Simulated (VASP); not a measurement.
# CaMg3 (Pm-3m) in VASP: single point with PBEsol

Aim: the single point of CaMg3 with PBEsol.

Program: VASP 6.6.1. These are calculated values, not measurements. Logs are shortened: lines on timing, memory, paths and dates and some standing lists are left out, and cuts for length are marked.

## (1) The cell of the first run

Symmetry: Pm-3m, No. 221, cubic system. Conventional cell: a = 4.754 Å, b = 4.754 Å, c = 4.754 Å, α = 90.00°, β = 90.00°, γ = 90.00°. Ca (site symmetry m-3m) has 12 Mg at 3.36 Å within 4.4 Å. Within 4.4 Å of Mg (site symmetry 4/mmm) lie 4 Ca at 3.36 Å and 8 Mg at 3.36 Å.

## (2) Single point, PBEsol

Contents of INCAR:

```
SYSTEM = CaMg3
  ALGO = Normal
  EDIFF = 1E-6
  ENCUT = 520
  GGA = PS
  ISIF = 2
  ISMEAR = 0
  LASPH = .TRUE.
  LCHARG = .FALSE.
  LREAL = .FALSE.
  LWAVE = .FALSE.
  NBANDS = 16
  NELM = 60
  PREC = Accurate
  SIGMA = 0.1
```

Contents of KPOINTS:

```
k-points
0
G
  10 10 10
  0 0 0
```

Contents of POSCAR:

```
CaMg3
1.0
    4.7539474300      0.0000000000      0.0000000000
    0.0000000000      4.7539474300      0.0000000000
    0.0000000000      0.0000000000      4.7539474300
Ca Mg
1 3
Direct
    0.0000000000      0.0000000000      0.0000000000
    0.5000000000      0.5000000000      0.0000000000
    0.5000000000      0.0000000000      0.5000000000
    0.0000000000      0.5000000000      0.5000000000
```

Potentials or basis: VASP PAW PBE potentials, release 64 (Ca_sv, Mg).

The run is started by

```bash
$ cat potpaw_PBE.64/Ca_sv/POTCAR potpaw_PBE.64/Mg/POTCAR > POTCAR
$ mpirun -np 1 vasp_std > vasp.out
```

OUTCAR:

```text
SYSTEM = CaMg3
   EDIFF = 1E-6
   ENCUT = 520
   GGA = PS
   ISIF = 2
   ISMEAR = 0
   LASPH = .TRUE.
   LREAL = .FALSE.
   NELM = 60
   PREC = Accurate

 ion  position               nearest neighbor table
   1  0.000  0.000  0.000-   2 3.36   3 3.36   4 3.36   3 3.36   4 3.36   2 3.36   4 3.36   4 3.36
                             2 3.36   3 3.36   3 3.36   2 3.36
   2  0.500  0.500  0.000-   1 3.36   3 3.36   4 3.36   3 3.36   4 3.36   1 3.36   3 3.36   3 3.36
                             1 3.36   4 3.36   4 3.36   1 3.36
   3  0.500  0.000  0.500-   1 3.36   2 3.36   4 3.36   1 3.36   2 3.36   2 3.36   4 3.36   2 3.36
                             1 3.36   4 3.36   1 3.36   4 3.36
   4  0.000  0.500  0.500-   1 3.36   2 3.36   3 3.36   1 3.36   2 3.36   1 3.36   3 3.36   1 3.36
                             2 3.36   3 3.36   2 3.36   3 3.36

  LATTYP: Found a simple cubic cell.
 ALAT       =     4.7539474300

  Lattice vectors:

 A1 = (   4.7539474300,   0.0000000000,   0.0000000000)
 A2 = (   0.0000000000,   4.7539474300,   0.0000000000)
 A3 = (   0.0000000000,   0.0000000000,   4.7539474300)

Analysis of symmetry for initial positions (statically):
=====================================================================
 Subroutine PRICEL returns:
 Original cell was already a primitive cell.

 Routine SETGRP: Setting up the symmetry group for a
 simple cubic supercell.

 Subroutine GETGRP returns: Found 48 space group operations
 (whereof 48 operations were pure point group operations)
 out of a pool of 48 trial point group operations.

The static configuration has the point symmetry O_h .

Analysis of symmetry for dynamics (positions and initial velocities):
=====================================================================
 Subroutine PRICEL returns:
 Original cell was already a primitive cell.

 Routine SETGRP: Setting up the symmetry group for a
 simple cubic supercell.

 Subroutine GETGRP returns: Found 48 space group operations
 (whereof 48 operations were pure point group operations)
 out of a pool of 48 trial point group operations.

The dynamic configuration has the point symmetry O_h .

 Subroutine INISYM returns: Found 48 space group operations
 (whereof 48 operations are pure point group operations),
 and found     1 'primitive' translations

----------------------------------------------------------------------------------------

                                     Primitive cell

  volume of cell :     107.4393

  direct lattice vectors                    reciprocal lattice vectors
     4.753947430  0.000000000  0.000000000     0.210351506  0.000000000  0.000000000
     0.000000000  4.753947430  0.000000000     0.000000000  0.210351506  0.000000000
     0.000000000  0.000000000  4.753947430     0.000000000  0.000000000  0.210351506

  length of vectors
     4.753947430  4.753947430  4.753947430     0.210351506  0.210351506  0.210351506

  position of ions in fractional coordinates (direct lattice)
     0.000000000  0.000000000  0.000000000
     0.500000000  0.500000000  0.000000000
     0.500000000  0.000000000  0.500000000
     0.000000000  0.500000000  0.500000000

  ion indices of the primitive-cell ions
   primitive index   ion index
                 1           1
                 2           2
                 3           3
                 4           4

----------------------------------------------------------------------------------------

 KPOINTS: k-points

Automatic generation of k-mesh.
 Grid dimensions read from file:
 generate k-points for:   10   10   10

 Generating k-lattice:

  Cartesian coordinates                     Fractional coordinates (reciprocal lattice)
     0.021035151  0.000000000  0.000000000     0.100000000  0.000000000  0.000000000
     0.000000000  0.021035151  0.000000000     0.000000000  0.100000000  0.000000000
     0.000000000  0.000000000  0.021035151     0.000000000  0.000000000  0.100000000

  Length of vectors
     0.021035151  0.021035151  0.021035151

  Shift w.r.t. Gamma in fractional coordinates (k-lattice)
     0.000000000  0.000000000  0.000000000

 Subroutine IBZKPT returns following result:
 ===========================================

 Found     56 irreducible k-points:

 Following reciprocal coordinates:
            Coordinates               Weight
  0.000000  0.000000  0.000000      1.000000
  0.100000  0.000000  0.000000      6.000000
  0.200000  0.000000  0.000000      6.000000
  0.300000  0.000000  0.000000      6.000000
  0.400000  0.000000  0.000000      6.000000
  0.500000  0.000000  0.000000      3.000000
[... 16 lines left out ...]
  0.200000  0.100000  0.100000     24.000000
  0.300000  0.100000  0.100000     24.000000
 [... further k-points ...]
   k-points           NKPTS =     56   k-points in BZ     NKDIM =     56   number of bands    NBANDS=     16
   number of dos      NEDOS =    301   number of ions     NIONS =      4
   total plane-waves  NPLWV =  46656
   dimension x,y,z NGX =    36 NGY =   36 NGZ =   36
   dimension x,y,z NGXF=    72 NGYF=   72 NGZF=   72
   ions per type =               1   3
   NGX,Y,Z   is equivalent  to a cutoff of  12.59, 12.59, 12.59 a.u.
   NGXF,Y,Z  is equivalent  to a cutoff of  25.18, 25.18, 25.18 a.u.
 SYSTEM =  CaMg3
   PREC   = accura    normal or accurate (medium, high low for compatibility)
   ISTART =      0    job   : 0-new  1-cont  2-samecut
   ICHARG =      2    charge: 1-file 2-atom 10-const
   ISPIN  =      1    spin polarized calculation?
   LNONCOLLINEAR =      F non collinear calculations
   LSORBIT =      F    spin-orbit coupling
   LASPH  =      T    aspherical Exc in radial PAW
   ENCUT  =  520.0 eV  38.22 Ry    6.18 a.u.   8.84  8.84  8.84*2*pi/ulx,y,z
   NELM   =     60;   NELMIN=  2; NELMDL= -5     # of ELM steps
   EDIFF  = 0.1E-05   stopping-criterion for ELM
   LREAL  =      F    real-space projection
   EDIFFG = 0.1E-04   stopping-criterion for IOM
   NSW    =      0    number of steps for IOM
   IBRION =     -1    ionic relax: 0-MD 1-quasi-New 2-CG
   NFREE  =      0    steps in history (QN), initial steepest desc. (CG)
   ISIF   =      2    stress and relaxation
   ISYM   =      2    0-nonsym 1-usesym 2-fastsym
   POTIM  = 0.5000    time-step for ionic-motion
   TEBEG  =    0.0;   TEEND  =   0.0 temperature during run
   PSTRESS=    0.0 pullay stress
   NELECT =      16.0000    total number of electrons
   NUPDOWN=      -1.0000    fix difference up-down
   EMIN   =  10.00;   EMAX   =-10.00  energy-range for DOS
   EFERMI =   0.00;   METHOD = LEGACY
   ISMEAR =     0;   SIGMA  =   0.10  broadening in eV -4-tet -1-fermi 0-gaus
   EFERMI_NEDOS =   21; number of points for ismear=-14 and -15
   IALGO  =     38    algorithm
   IMIX   =      4    mixing-type and parameters
     AMIX     =   0.40;   BMIX     =  1.00
     AMIX_MAG =   1.60;   BMIX_MAG =  1.00
  volume/ion in A,a.u.               =      26.86       181.26
  Fermi-wavevector in a.u.,A,eV,Ry     =   0.867748  1.639807 10.245012  0.752987
  Thomas-Fermi vector in A             =   1.986327
   LORBIT       =      0    0 simple, 1 ext, 2 COOP (PROOUT), +10 PAW based schemes
   GGA     = PS    functional components
   LHFCALC =     F    Hartree Fock is set to
   AEXX    =    0.0000 exact exchange contribution
   IVDW    =     0    specifies the selected vdW correction
   LEPSILON=     F    determine dielectric tensor
   LRPA    =     F    only Hartree local field effects (RPA)
 non-spin polarized calculation
 Gauss-broadening in eV      SIGMA  =   0.10
  energy-cutoff  :      520.00
  volume of cell :      107.44
 maximum number of plane-waves:      2945
 NGX is ok and might be reduce to    36
   NGX = 17   NGY = 17   NGZ = 17

 number of electron      15.9999996 magnetization

 Free energy of the ion-electron system (eV)
  ---------------------------------------------------
  ext. energy  EPLUGINS =         0.00000000
  ---------------------------------------------------
  free energy    TOTEN  =        -7.45364977 eV

  energy without entropy =       -7.44158278  energy(sigma->0) =       -7.44761628

 E-fermi :   2.2790     XC(G=0):  -8.3956

 val. band max:        2.2400006626   @ k =   0.5000   0.5000   0.3000
 cond. band min:       2.2810417505   @ k =   0.4000   0.4000   0.4000
 fundamental gap:      0.0410410880
 Fermi energy:         2.2789715865

 k-point     1 :       0.0000    0.0000    0.0000
  band No.  band energies     occupation
      1     -38.7542      2.00000
      2     -19.8671      2.00000
      3     -19.8671      2.00000
      4     -19.8671      2.00000
      5      -3.6291      2.00000
      6       1.9683      1.99999
[... 8 lines left out ...]
     15       7.8298      0.00000
     16       7.8298      0.00000

 k-point     2 :       0.1000    0.0000    0.0000
  band No.  band energies     occupation
      1     -38.7541      2.00000
      2     -19.8683      2.00000
      3     -19.8670      2.00000
      4     -19.8670      2.00000
      5      -3.5592      2.00000
      6       1.3841      2.00000
[... 8 lines left out ...]
     15       7.2092      0.00000
     16       7.9206      0.00000

 k-point     3 :       0.2000    0.0000    0.0000
  band No.  band energies     occupation
      1     -38.7541      2.00000
      2     -19.8713      2.00000
      3     -19.8668      2.00000
      4     -19.8668      2.00000
      5      -3.3508      2.00000
      6       0.4925      2.00000
[... 8 lines left out ...]
     15       6.4083      0.00000
     16       8.1321      0.00000

 k-point     4 :       0.3000    0.0000    0.0000
  band No.  band energies     occupation
      1     -38.7540      2.00000
      2     -19.8750      2.00000
      3     -19.8665      2.00000
      4     -19.8665      2.00000
      5      -3.0085      2.00000
      6      -0.3877      2.00000
[... 8 lines left out ...]
     15       5.9839      0.00000
     16       7.7123      0.00000

 k-point     5 :       0.4000    0.0000    0.0000
  band No.  band energies     occupation
      1     -38.7539      2.00000
      2     -19.8780      2.00000
      3     -19.8663      2.00000
      4     -19.8663      2.00000
      5      -2.5430      2.00000
      6      -1.1880      2.00000
[... 8 lines left out ...]
     15       5.8475      0.00000
     16       7.3799      0.00000

 k-point     6 :       0.5000    0.0000    0.0000
  band No.  band energies     occupation
      1     -38.7538      2.00000
      2     -19.8792      2.00000
      3     -19.8662      2.00000
      4     -19.8662      2.00000
      5      -2.0924      2.00000
      6      -1.7517      2.00000
[... 8 lines left out ...]
     15       5.4902      0.00000
     16       7.2595      0.00000
[... 267 lines left out ...]
 k-point    21 :       0.5000    0.5000    0.0000
  band No.  band energies     occupation
      1     -38.7535      2.00000
      2     -19.8777      2.00000
      3     -19.8777      2.00000
      4     -19.8653      2.00000
      5      -0.8859      2.00000
      6      -0.3230      2.00000
[... 8 lines left out ...]
     15       6.4946      0.00000
     16       6.4946      0.00000

 k-point    22 :       0.1000    0.1000    0.1000
  band No.  band energies     occupation
      1     -38.7541      2.00000
      2     -19.8682      2.00000
      3     -19.8680      2.00000
      4     -19.8680      2.00000
      5      -3.4202      2.00000
      6       1.3816      2.00000
[... 8 lines left out ...]
     15       7.2777      0.00000
     16       7.2777      0.00000

 k-point    23 :       0.2000    0.1000    0.1000
  band No.  band energies     occupation
      1     -38.7540      2.00000
      2     -19.8711      2.00000
      3     -19.8679      2.00000
      4     -19.8678      2.00000
      5      -3.2135      2.00000
      6       0.5984      2.00000
[... 8 lines left out ...]
     15       6.6999      0.00000
     16       7.4080      0.00000

 k-point    24 :       0.3000    0.1000    0.1000
  band No.  band energies     occupation
      1     -38.7539      2.00000
      2     -19.8748      2.00000
      3     -19.8676      2.00000
      4     -19.8675      2.00000
      5      -2.8741      2.00000
      6      -0.2677      2.00000
[... 8 lines left out ...]
     15       6.1509      0.00000
     16       7.2058      0.00000

 [... further k-points ...]

------------------------ aborting loop because EDIFF is reached ----------------------------------------

  FORCE on cell =-STRESS in cart. coord.  units (eV):
  Direction    XX          YY          ZZ          XY          YZ          ZX
  --------------------------------------------------------------------------------------
  -------------------------------------------------------------------------------------
  Total       -0.2915044     -0.2915044     -0.2915044      0.0000000      0.0000000      0.0000000
  in kB       -4.3470300     -4.3470300     -4.3470300      0.0000000      0.0000000      0.0000000
  external PRESSURE =      -4.3470300 kB  Pullay stress =       0.0000000 kB

 VOLUME and BASIS-vectors are now :
 -----------------------------------------------------------------------------
  energy-cutoff  :      520.00
  volume of cell :      107.44
      direct lattice vectors                 reciprocal lattice vectors
     4.753947430  0.000000000  0.000000000     0.210351506  0.000000000  0.000000000
     0.000000000  4.753947430  0.000000000     0.000000000  0.210351506  0.000000000
     0.000000000  0.000000000  4.753947430     0.000000000  0.000000000  0.210351506

 POSITION                                       TOTAL-FORCE (eV/Angst)
 -----------------------------------------------------------------------------------
      0.00000      0.00000      0.00000         0.000000      0.000000      0.000000
      2.37697      2.37697      0.00000         0.000000      0.000000      0.000000
      2.37697      0.00000      2.37697         0.000000      0.000000      0.000000
      0.00000      2.37697      2.37697         0.000000      0.000000      0.000000
 -----------------------------------------------------------------------------------
    total drift:                                0.000000     -0.000000     -0.000000

  FREE ENERGIE OF THE ION-ELECTRON SYSTEM (eV)
  ---------------------------------------------------
  free  energy   TOTEN  =        -7.4536497728 eV

  energy  without entropy=       -7.4415827799  energy(sigma->0) =       -7.44761628
```

Run time: 1.8 min. Hardware: 1 thread of Intel Xeon 8259CL, shared host; peak memory 0.26 GiB.

Results:

```yaml
Free_energy: -7.4536 eV
Pressure: -0.4 GPa
Band_gap_on_the_k_mesh: zero (bands 8 and 9 overlap by 1.39 eV)
```

Levels at points of the mesh, in eV from the Fermi level:
```
           k point  band 6  band 7  band 8  band 9  band 10  band 11
(0.00, 0.00, 0.00)   -0.31   -0.31    0.34    0.34     0.34     2.16
(0.50, 0.00, 0.00)   -4.03    0.46    0.53    0.53     2.27     2.27
(0.50, 0.50, 0.00)   -2.60   -2.60   -2.00    1.34     1.34     2.85
(0.50, 0.50, 0.50)   -1.75   -1.75   -1.40   -0.81    -0.81    -0.81
```

Caveat: the PAW data sets were made with another functional, which shifts forces and pressure a little.

The gap in the log of VASP goes by the Fermi energy; the results here count the filled bands.